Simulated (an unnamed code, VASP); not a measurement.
# Cr2SbP in two plane-wave programs, part 3 of 3

Aim: how closely do two programs agree when they are given the same cell, functional and k mesh? The cell is invented: As first built, before any earlier steps moved the atoms: it takes the Cr2SbAs structure with some of its atoms replaced by other elements, volume scaled by an estimate. It may not be a known or stable phase. The cell comes out of the VASP series on this material, whose earlier steps may have relaxed, scaled or displaced it; both programs get it as it stands.

VASP 6.6.1 and the unnamed code.

So far: The starting structure; the unnamed code: band structure, r2SCAN with D3(BJ), DFT+U; VASP: band structure, r2SCAN with D3(BJ), DFT+U; Differences.

### Step 5. VASP: single point, r2SCAN with D3(BJ), DFT+U

Level of this step: r2SCAN with D3(BJ), DFT+U (Cr d 6.2 eV), spin-polarised from a ferromagnetic start; plane waves and PAW (Sb, Cr_pv, P); invented cell (VASP).

With cell and atoms fixed, the geometry can't cause a difference; cores, projectors, grids and the points listed under the comparison can.

The input, INCAR:

```
SYSTEM = Cr2SbP
PREC = Accurate
ENCUT = 400
EDIFF = 1E-06
NELM = 100
ISMEAR = -5
SIGMA = 0.05
LREAL = .FALSE.
ALGO = Normal
METAGGA = R2SCAN
IVDW = 12
VDW_S6 = 1
VDW_S8 = 0.78981345
VDW_A1 = 0.49484001
VDW_A2 = 5.73083694
LASPH = .TRUE.
NBANDS = 38
ISPIN = 2
MAGMOM = -0.176 3.981 3.981 -0.478
LDAU = .TRUE.
LDAUTYPE = 2
LDAUL = -1 2 -1
LDAUU = 0 6.2 0
LDAUJ = 0 0 0
LDAUPRINT = 1
LMAXMIX = 4
LORBIT = 11
LWAVE = .FALSE.
LCHARG = .FALSE.
KPAR = 2
NEDOS = 2001
```

The input, POSCAR:

```
Cr2SbP
1.0
    3.5773215348     -0.0000000376      0.0000000000
   -1.7886603286      3.0980508534      0.0000000000
    0.0000000000      0.0000000000      7.1173283687
Sb Cr P
1 2 1
Direct
    0.0000000000      0.0000000000      0.0000000000
    0.6666666700      0.3333333300      0.7078437096
    0.6666666700      0.3333333300      0.2921562904
    0.3333333300      0.6666666700      0.5000000000
```

The input, KPOINTS:

```
Automatic mesh
0
Gamma
11 11 5
0 0 0
```

The projector-augmented-wave data sets are Sb, Cr_pv and P (PBE family, release 64).

Command:

```bash
mpirun -np 2 vasp_std
```

Numbers of over 12 decimals in the logs are rounded to 6 here.

What it wrote:

```text
[banner, memory and clock lines left out]
running    2 mpi-ranks, on    1 nodes
[...]
[... a notice as in an earlier step ...]

 LDA part: xc-table for (None), standard interpolation
 POSCAR, INCAR and KPOINTS ok, starting setup
[...]
entering main loop
       N       E                     dE             d eps       ncg     rms          rms(c)
DAV:   1     0.267302400497E+03    0.26730E+03   -0.14942E+04  7712   0.731E+02
DAV:   2    -0.467155688895E+02   -0.31402E+03   -0.29794E+03  7568   0.261E+02
DAV:   3    -0.621695573800E+02   -0.15454E+02   -0.15191E+02  8930   0.663E+01
DAV:   4    -0.623922408040E+02   -0.22268E+00   -0.22039E+00  8756   0.801E+00
[...]
DAV:  17    -0.593599397646E+02   -0.68469E-05   -0.18493E-06  7054   0.795E-03    0.841E-03
DAV:  18    -0.593599384501E+02    0.13145E-05   -0.80644E-07  5262   0.808E-03    0.352E-03
DAV:  19    -0.593599387056E+02   -0.25545E-06   -0.35223E-07  4164   0.370E-03
   1 F= -.60349863E+02 E0= -.60349863E+02  d E =0.000000E+00  mag=     7.1774
|                                                                             |
|           W    W    AA    RRRRR   N    N  II  N    N   GGGG   !!!           |
|           W    W   A  A   R    R  NN   N  II  NN   N  G    G  !!!           |
|           W    W  A    A  R    R  N N  N  II  N N  N  G       !!!           |
|           W WW W  AAAAAA  RRRRR   N  N N  II  N  N N  G  GGG   !            |
|           WW  WW  A    A  R   R   N   NN  II  N   NN  G    G                |
|           W    W  A    A  R    R  N    N  II  N    N   GGGG   !!!           |
|                                                                             |
|     Tetrahedron method does not include variations of the Fermi             |
|     occupations, so forces and stress will be inaccurate. We suggest        |
|     using a different smearing scheme ISMEAR = 1 or 2 for metals in         |
|     relaxations.                                                            |
|                                                                             |
```

From OUTCAR (step 5):

```text
 Edisp (eV)   -0.98992

  Total       0.06441     0.06441    -0.27399     0.00000     0.00000    -0.00000
  in kB       1.30828     1.30828    -5.56529     0.00000     0.00000    -0.00000
  external pressure =       -0.98 kB  Pullay stress =        0.00 kB

 POSITION                                       TOTAL-FORCE (eV/Angst)
 -----------------------------------------------------------------------------------
      0.00000      0.00000      0.00000        -0.000000     -0.000000      0.000000
      1.78866      1.03268      5.03796         0.000000      0.000000      0.067834
      1.78866      1.03268      2.07937         0.000000      0.000000     -0.067834
      0.00000      2.06537      3.55866        -0.000000     -0.000000      0.000000
 -----------------------------------------------------------------------------------
    total drift:                               -0.000033      0.000021      0.000000

  FREE ENERGIE OF THE ION-ELECTRON SYSTEM (eV)
  ---------------------------------------------------
  free  energy   TOTEN  =       -60.3498630250 eV

  energy  without entropy=      -60.3498630250  energy(sigma->0) =      -60.34986302

 magnetization (x)
# of ion       s       p       d       tot
------------------------------------------
    1       -0.014  -0.214   0.004  -0.224
    2        0.043   0.020   3.906   3.969
    3        0.043   0.020   3.906   3.969
    4       -0.050  -0.430   0.000  -0.480
--------------------------------------------------
tot          0.023  -0.605   7.816   7.234

[... 1 part as in an earlier step ...]

[... 2 further parts left out ...]
[key lines of the parts left out:]
E-fermi :   7.2087
```

The run ends at a pressure of -0.10 GPa, with forces up to 0.068 eV/Å.

### Step 6. The unnamed code: single point, r2SCAN with D3(BJ), DFT+U

The same cell, functional, mesh and smearing now go to the unnamed code, which takes its cutoff from its data sets.

The cell comes out of the VASP series on this material, whose earlier steps may have relaxed, scaled or displaced it; both programs get it as it stands.

The input, input.yaml:

```yaml
crystal:
  lattice:
    - [3.5773215348, -3.76e-08, 0.0]
    - [-1.7886603286, 3.0980508534, 0.0]
    - [0.0, 0.0, 7.1173283687]
  atoms:
    - { symbol: Sb, position: [0.0, 0.0, 0.0], spin: -0.176 }
    - { symbol: Cr, position: [0.66666667, 0.33333333, 0.7078437096], spin: 3.981 }
    - { symbol: Cr, position: [0.66666667, 0.33333333, 0.2921562904], spin: 3.981 }
    - { symbol: P, position: [0.33333333, 0.66666667, 0.5], spin: -0.478 }
hamiltonian:
  xc: r2scan
  pseudopotentials: { kind: paw }
  dispersion: d3bj
  hubbard: { sites: [{ species: Cr, l: d, u_eff: 6.2 }] }
magnetization:
  spin_polarized: true
kpoints:
  mp_grid: { grid: [11, 11, 5] }
scf:
  occupations: { method: tetrahedron }
output:
  forces: true
  stress: true
```

Command:

```bash
dft run input.yaml --threads 2 --pin off --max-ram 4608MiB --backend cpu --events-out ev --progress --plain --runs-dir out
```

What it wrote:

```text
Warning: output.forces, output.stress, relax.cell or npt_langevin: where a Kohn–Sham band that disperses or a degenerate level is filled in part under the method tetrahedron, the forces or the stress that this run publishes need not agree with its energy (scf.occupations.method in the input reference, under Limitations); prefer a smearing scheme for the forces or the stress
[...]
k-point 1 ↑: bands = [... 20 lower, 6.8580, 7.0835, 7.0835, 7.5762, 8.0572, 8.0572, 10.7593, 13.5786, ... 6 higher]
  k-point 2 ↑: bands = [... 20 lower, 6.8254, 7.1387, 7.1387, 7.4577, 7.9578, 7.9578, 10.0497, 13.8651, ... 6 higher]
  k-point 47 ↓: bands = [... 20 lower, 9.5023, 14.5828, 15.3542, 16.0931, 17.1796, 17.2183, 17.5076, 17.9055, ... 6 higher]
Occupation matrices written to <dir>
[key lines of the parts left out:]
SCF converged after 16 iterations
Magnetization: 7.3205 μB (27.6603 up, 20.3397 down)
Free energy (F): -14020.717502 eV
Fermi energy:    10.883081 eV
P = ⅓ Tr σ = 3.0581 GPa (30.581 kbar)
```

Run time: 92 s. Hardware: 2 threads of Arm Neoverse N1, shared host; peak memory 0.74 GiB; 2.9 min of CPU time.

The run ends at a pressure of 3.06 GPa, with forces up to 0.13 eV/Å.

### Step 7. Comparison

Both answers:

| quantity | unnamed code | VASP | difference |
| --- | --- | --- | --- |
| pressure (GPa) | 3.06 | -0.10 | +3.16 |
| total moment (μB) | 7.32 | 7.18 | +0.14 |
| moment on Cr2 (μB) | 3.83 | 3.97 | -0.14 |
| moment on Cr3 (μB) | 3.83 | 3.97 | -0.14 |
| moment on P4 (μB) | -0.68 | -0.48 | -0.20 |
| moment on Sb1 (μB) | -0.27 | -0.22 | -0.05 |

Forces (eV/Å; atoms numbered as in POSCAR):

| atom | unnamed code x, y, z | VASP x, y, z |
| --- | --- | --- |
| Sb1 | 0.000, 0.000, 0.000 | 0.000, 0.000, 0.000 |
| Cr2 | 0.000, 0.000, -0.125 | 0.000, 0.000, 0.068 |
| Cr3 | 0.000, 0.000, 0.125 | 0.000, 0.000, -0.068 |
| P4 | 0.000, 0.000, 0.000 | 0.000, 0.000, 0.000 |

The forces differ by 79 meV/Å r.m.s., which is 284.4 % of the r.m.s. force of 0.03 eV/Å (both taken over all components). The unnamed code's pressure holds a Pulay correction of 0.06 GPa; VASP's holds none.

### Step 8. What came out

```yaml
difference_in_moment_on_p4_band_structure_r2scan_with_d3_bj_dft_u: -0.21 μB
difference_in_moment_on_p4_single_point_r2scan_with_d3_bj_dft_u: -0.20 μB
```

**Reading.** The difference in moment on P4 is -0.21 μB (band structure, r2SCAN with D3(BJ), DFT+U). How closely two codes agree says nothing of how well the functional describes the real material.

[Lines on the potential files, build, host, timing and source positions are cut from VASP's logs without a mark.]

[Logs are printed without paths, hosts, clocks, repeated set-up lines and the standing remarks that a program may print on its own settings, such as how far it seeks lower states.]

[Hosts, paths, dates, database ids (printed as entryN), source tags and the programs' standing remarks are cut or masked in the printed files.]
